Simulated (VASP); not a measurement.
# BiAu2 (Fd-3m) in VASP: single point with PBE

Aim: the single point of BiAu2 with PBE.

Program: VASP 6.6.1. These are calculated values, not measurements. Logs are shortened: lines on timing, memory, paths and dates and some standing lists are left out, and cuts for length are marked.

### Step 1. The structure

The structure is cubic, space group Fd-3m (No. 227). The conventional cell has a = 8.031 Å, b = 8.031 Å, c = 8.031 Å, α = 90.00°, β = 90.00°, γ = 90.00°. Bi (site symmetry -43m) has 12 Au at 3.33 Å and 4 Bi at 3.48 Å as nearest neighbours. Around Au (site symmetry -3m) lie 6 Au at 2.84 Å.

### Step 2. Single point, PBE

File INCAR:

```
SYSTEM = BiAu2
  PREC = Accurate
  ENCUT = 520
  EDIFF = 1E-6
  ISMEAR = -1
  SIGMA = 0.1
  LREAL = .FALSE.
  LASPH = .TRUE.
  NELM = 100
  ALGO = Fast
  ISIF = 2
  LWAVE = .FALSE.
  LCHARG = .FALSE.
  GGA = PE
  NBANDS = 46
```

File KPOINTS:

```
Automatic mesh
0
G
  7 7 7
  0 0 0
```

File POSCAR:

```
BiAu2
1.0
    0.0000000000      4.0154740000      4.0154740000
    4.0154740000      0.0000000000      4.0154740000
    4.0154740000      4.0154740000      0.0000000000
Bi Au
2 4
Direct
    0.0000000000      0.0000000000      0.0000000000
    0.2500000000      0.2500000000      0.2500000000
    0.6250000000      0.6250000000      0.6250000000
    0.1250000000      0.6250000000      0.6250000000
    0.6250000000      0.6250000000      0.1250000000
    0.6250000000      0.1250000000      0.6250000000
```

Potentials or basis: VASP PAW PBE potentials, release 64 (Bi_d, Au).

On the command line:

```bash
$ cat potpaw_PBE.64/Bi_d/POTCAR potpaw_PBE.64/Au/POTCAR > POTCAR
$ mpirun -np 1 vasp_std > vasp.out
```

OUTCAR:

```text
SYSTEM = BiAu2
   PREC = Accurate
   ENCUT = 520
   EDIFF = 1E-6
   ISMEAR = -1
   LREAL = .FALSE.
   LASPH = .TRUE.
   NELM = 100
   ISIF = 2
   GGA = PE

 ion  position               nearest neighbor table
   1  0.000  0.000  0.000-   3 3.33   3 3.33   3 3.33   4 3.33   5 3.33   6 3.33   6 3.33   4 3.33
                             6 3.33   5 3.33   4 3.33   5 3.33   2 3.48   2 3.48   2 3.48   2 3.48
   2  0.250  0.250  0.250-   4 3.33   5 3.33   6 3.33   3 3.33   3 3.33   3 3.33   4 3.33   4 3.33
                             5 3.33   6 3.33   5 3.33   6 3.33   1 3.48   1 3.48   1 3.48   1 3.48
   3  0.625  0.625  0.625-   4 2.84   5 2.84   6 2.84   5 2.84   6 2.84   4 2.84   1 3.33   2 3.33
                             1 3.33   2 3.33   1 3.33   2 3.33
   4  0.125  0.625  0.625-   3 2.84   5 2.84   6 2.84   3 2.84   5 2.84   6 2.84   1 3.33   2 3.33
                             2 3.33   1 3.33   2 3.33   1 3.33
   5  0.625  0.625  0.125-   3 2.84   3 2.84   4 2.84   6 2.84   6 2.84   4 2.84   1 3.33   2 3.33
                             1 3.33   2 3.33   1 3.33   2 3.33
   6  0.625  0.125  0.625-   3 2.84   5 2.84   3 2.84   4 2.84   5 2.84   4 2.84   1 3.33   2 3.33
                             1 3.33   2 3.33   1 3.33   2 3.33

  LATTYP: Found a face centered cubic cell.
 ALAT       =     8.0309480000

  Lattice vectors:

 A1 = (   0.0000000000,   4.0154740000,   4.0154740000)
 A2 = (   4.0154740000,   0.0000000000,   4.0154740000)
 A3 = (   4.0154740000,   4.0154740000,   0.0000000000)

Analysis of symmetry for initial positions (statically):
=====================================================================
 Subroutine PRICEL returns:
 Original cell was already a primitive cell.

 Routine SETGRP: Setting up the symmetry group for a
 face centered cubic supercell.

 Subroutine GETGRP returns: Found 48 space group operations
 (whereof 24 operations were pure point group operations)
 out of a pool of 48 trial point group operations.

The static configuration has the point symmetry T_d .
 The point group associated with its full space group is O_h .

Analysis of symmetry for dynamics (positions and initial velocities):
=====================================================================
 Subroutine PRICEL returns:
 Original cell was already a primitive cell.

 Routine SETGRP: Setting up the symmetry group for a
 face centered cubic supercell.

 Subroutine GETGRP returns: Found 48 space group operations
 (whereof 24 operations were pure point group operations)
 out of a pool of 48 trial point group operations.

The dynamic configuration has the point symmetry T_d .
 The point group associated with its full space group is O_h .

 Subroutine INISYM returns: Found 48 space group operations
 (whereof 24 operations are pure point group operations),
 and found     1 'primitive' translations

----------------------------------------------------------------------------------------

                                     Primitive cell

  volume of cell :     129.4913

  direct lattice vectors                    reciprocal lattice vectors
     0.000000000  4.015474000  4.015474000    -0.124518301  0.124518301  0.124518301
     4.015474000  0.000000000  4.015474000     0.124518301 -0.124518301  0.124518301
     4.015474000  4.015474000  0.000000000     0.124518301  0.124518301 -0.124518301

  length of vectors
     5.678737790  5.678737790  5.678737790     0.215672024  0.215672024  0.215672024

  position of ions in fractional coordinates (direct lattice)
     0.000000000  0.000000000  0.000000000
     0.250000000  0.250000000  0.250000000
     0.625000000  0.625000000  0.625000000
     0.125000000  0.625000000  0.625000000
     0.625000000  0.625000000  0.125000000
     0.625000000  0.125000000  0.625000000

  ion indices of the primitive-cell ions
   primitive index   ion index
                 1           1
                 2           2
                 3           3
                 4           4
                 5           5
                 6           6

----------------------------------------------------------------------------------------

 KPOINTS: Automatic mesh

Automatic generation of k-mesh.
 Grid dimensions read from file:
 generate k-points for:    7    7    7

 Generating k-lattice:

  Cartesian coordinates                     Fractional coordinates (reciprocal lattice)
    -0.017788329  0.017788329  0.017788329     0.142857143  0.000000000  0.000000000
     0.017788329 -0.017788329  0.017788329     0.000000000  0.142857143  0.000000000
     0.017788329  0.017788329 -0.017788329     0.000000000  0.000000000  0.142857143

  Length of vectors
     0.030810289  0.030810289  0.030810289

  Shift w.r.t. Gamma in fractional coordinates (k-lattice)
     0.000000000  0.000000000  0.000000000

 Subroutine IBZKPT returns following result:
 ===========================================

 Found     20 irreducible k-points:

 Following reciprocal coordinates:
            Coordinates               Weight
  0.000000  0.000000  0.000000      1.000000
  0.142857  0.000000  0.000000      8.000000
  0.285714  0.000000  0.000000      8.000000
  0.428571  0.000000  0.000000      8.000000
  0.142857  0.142857  0.000000      6.000000
  0.285714  0.142857  0.000000     24.000000
[... 12 lines left out ...]
 -0.428571  0.428571  0.142857     24.000000
 -0.285714  0.428571  0.142857     24.000000
   k-points           NKPTS =     20   k-points in BZ     NKDIM =     20   number of bands    NBANDS=     46
   number of dos      NEDOS =    301   number of ions     NIONS =      6
   total plane-waves  NPLWV =  74088
   dimension x,y,z NGX =    42 NGY =   42 NGZ =   42
   dimension x,y,z NGXF=    84 NGYF=   84 NGZF=   84
   ions per type =               2   4
   NGX,Y,Z   is equivalent  to a cutoff of  12.30, 12.30, 12.30 a.u.
   NGXF,Y,Z  is equivalent  to a cutoff of  24.59, 24.59, 24.59 a.u.
 SYSTEM =  BiAu2
   PREC   = accura    normal or accurate (medium, high low for compatibility)
   ISTART =      0    job   : 0-new  1-cont  2-samecut
   ICHARG =      2    charge: 1-file 2-atom 10-const
   ISPIN  =      1    spin polarized calculation?
   LNONCOLLINEAR =      F non collinear calculations
   LSORBIT =      F    spin-orbit coupling
   LASPH  =      T    aspherical Exc in radial PAW
   ENCUT  =  520.0 eV  38.22 Ry    6.18 a.u.  10.56 10.56 10.56*2*pi/ulx,y,z
   NELM   =    100;   NELMIN=  2; NELMDL= -5     # of ELM steps
   EDIFF  = 0.1E-05   stopping-criterion for ELM
   LREAL  =      F    real-space projection
   EDIFFG = 0.1E-04   stopping-criterion for IOM
   NSW    =      0    number of steps for IOM
   IBRION =     -1    ionic relax: 0-MD 1-quasi-New 2-CG
   NFREE  =      0    steps in history (QN), initial steepest desc. (CG)
   ISIF   =      2    stress and relaxation
   ISYM   =      2    0-nonsym 1-usesym 2-fastsym
   POTIM  = 0.5000    time-step for ionic-motion
   TEBEG  =    0.0;   TEEND  =   0.0 temperature during run
   PSTRESS=    0.0 pullay stress
   NELECT =      74.0000    total number of electrons
   NUPDOWN=      -1.0000    fix difference up-down
   EMIN   =  10.00;   EMAX   =-10.00  energy-range for DOS
   EFERMI =   0.00;   METHOD = LEGACY
   ISMEAR =    -1;   SIGMA  =   0.10  broadening in eV -4-tet -1-fermi 0-gaus
   EFERMI_NEDOS =   21; number of points for ismear=-14 and -15
   IALGO  =     68    algorithm
   IMIX   =      4    mixing-type and parameters
     AMIX     =   0.40;   BMIX     =  1.00
     AMIX_MAG =   1.60;   BMIX_MAG =  1.00
  volume/ion in A,a.u.               =      21.58       145.64
  Fermi-wavevector in a.u.,A,eV,Ry     =   1.358538  2.567265 25.111274  1.845627
  Thomas-Fermi vector in A             =   2.485363
   LORBIT       =      0    0 simple, 1 ext, 2 COOP (PROOUT), +10 PAW based schemes
   GGA     = PE    functional components
   LHFCALC =     F    Hartree Fock is set to
   AEXX    =    0.0000 exact exchange contribution
   IVDW    =     0    specifies the selected vdW correction
   LEPSILON=     F    determine dielectric tensor
   LRPA    =     F    only Hartree local field effects (RPA)
 non-spin polarized calculation
 RMM-DIIS sequential band-by-band and
  energy-cutoff  :      520.00
  volume of cell :      129.49
 maximum number of plane-waves:      3518
 NGX is ok and might be reduce to    42
   NGX = 21   NGY = 21   NGZ = 21

 number of electron      73.9999993 magnetization

 Free energy of the ion-electron system (eV)
  ---------------------------------------------------
  ext. energy  EPLUGINS =         0.00000000
  ---------------------------------------------------
  free energy    TOTEN  =       -21.01019713 eV

  energy without entropy =      -20.96184101  energy(sigma->0) =      -20.98601907

 E-fermi :   8.7783     XC(G=0): -11.6379

 val. band max:        8.7536516926   @ k =  -0.4286   0.1429   0.0000
 cond. band min:       8.8152579723   @ k =   0.0000   0.0000   0.0000
 fundamental gap:      0.0616062797
 Fermi energy:         8.7782915724

 k-point     1 :       0.0000    0.0000    0.0000
  band No.  band energies     occupation
      1     -14.3360      2.00000
      2     -14.3360      2.00000
      3     -14.3360      2.00000
      4     -14.3189      2.00000
      5     -14.3189      2.00000
      6     -14.2571      2.00000
[... 38 lines left out ...]
     45      12.1481      0.00000
     46      16.3036      0.00000

 k-point     2 :       0.1429    0.0000    0.0000
  band No.  band energies     occupation
      1     -14.3384      2.00000
      2     -14.3384      2.00000
      3     -14.3343      2.00000
      4     -14.3156      2.00000
      5     -14.3156      2.00000
      6     -14.2615      2.00000
[... 38 lines left out ...]
     45      13.1333      0.00000
     46      15.3710      0.00000

 k-point     3 :       0.2857    0.0000    0.0000
  band No.  band energies     occupation
      1     -14.3417      2.00000
      2     -14.3417      2.00000
      3     -14.3310      2.00000
      4     -14.3106      2.00000
      5     -14.3106      2.00000
      6     -14.2669      2.00000
[... 822 lines left out ...]
     45      14.6650      0.00000
     46      15.5278      0.00000

 k-point    20 :      -0.2857    0.4286    0.1429
  band No.  band energies     occupation
      1     -14.3520      2.00000
      2     -14.3492      2.00000
      3     -14.3092      2.00000
      4     -14.2947      2.00000
      5     -14.2935      2.00000
      6     -14.2870      2.00000
[... 38 lines left out ...]
     45      14.8407      0.00000
     46      15.7687      0.00000

------------------------ aborting loop because EDIFF is reached ----------------------------------------

  FORCE on cell =-STRESS in cart. coord.  units (eV):
  Direction    XX          YY          ZZ          XY          YZ          ZX
  --------------------------------------------------------------------------------------
  -------------------------------------------------------------------------------------
  Total        1.5826480      1.5826480      1.5826480      0.0000000      0.0000000     -0.0000000
  in kB       19.5818834     19.5818834     19.5818834      0.0000000      0.0000000     -0.0000000
  external PRESSURE =      19.5818834 kB  Pullay stress =       0.0000000 kB

 VOLUME and BASIS-vectors are now :
 -----------------------------------------------------------------------------
  energy-cutoff  :      520.00
  volume of cell :      129.49
      direct lattice vectors                 reciprocal lattice vectors
     0.000000000  4.015474000  4.015474000    -0.124518301  0.124518301  0.124518301
     4.015474000  0.000000000  4.015474000     0.124518301 -0.124518301  0.124518301
     4.015474000  4.015474000  0.000000000     0.124518301  0.124518301 -0.124518301

 POSITION                                       TOTAL-FORCE (eV/Angst)
 -----------------------------------------------------------------------------------
      0.00000      0.00000      0.00000         0.000000      0.000000      0.000000
      2.00774      2.00774      2.00774        -0.000000     -0.000000     -0.000000
      5.01934      5.01934      5.01934         0.000000     -0.000000      0.000000
      5.01934      3.01161      3.01161         0.000000     -0.000000      0.000000
      3.01161      3.01161      5.01934         0.000000     -0.000000      0.000000
      3.01161      5.01934      3.01161         0.000000     -0.000000      0.000000
 -----------------------------------------------------------------------------------
    total drift:                                0.000000      0.000000      0.000000

  FREE ENERGIE OF THE ION-ELECTRON SYSTEM (eV)
  ---------------------------------------------------
  free  energy   TOTEN  =       -21.0101971255 eV

  energy  without entropy=      -20.9618410105  energy(sigma->0) =      -20.98601907
```

Run time: 96 s. Hardware: 1 thread of Intel Xeon Platinum 8488C (Sapphire Rapids), shared host; peak memory 0.31 GiB.

What came out:

| Quantity | Value |
| --- | --- |
| Free energy | -21.0102 eV |
| Pressure | 2.0 GPa |
| Band gap on the k mesh | none (metal or under the smearing width) |

Caveat: spin-orbit coupling is left out, which moves the levels of the heavy elements.
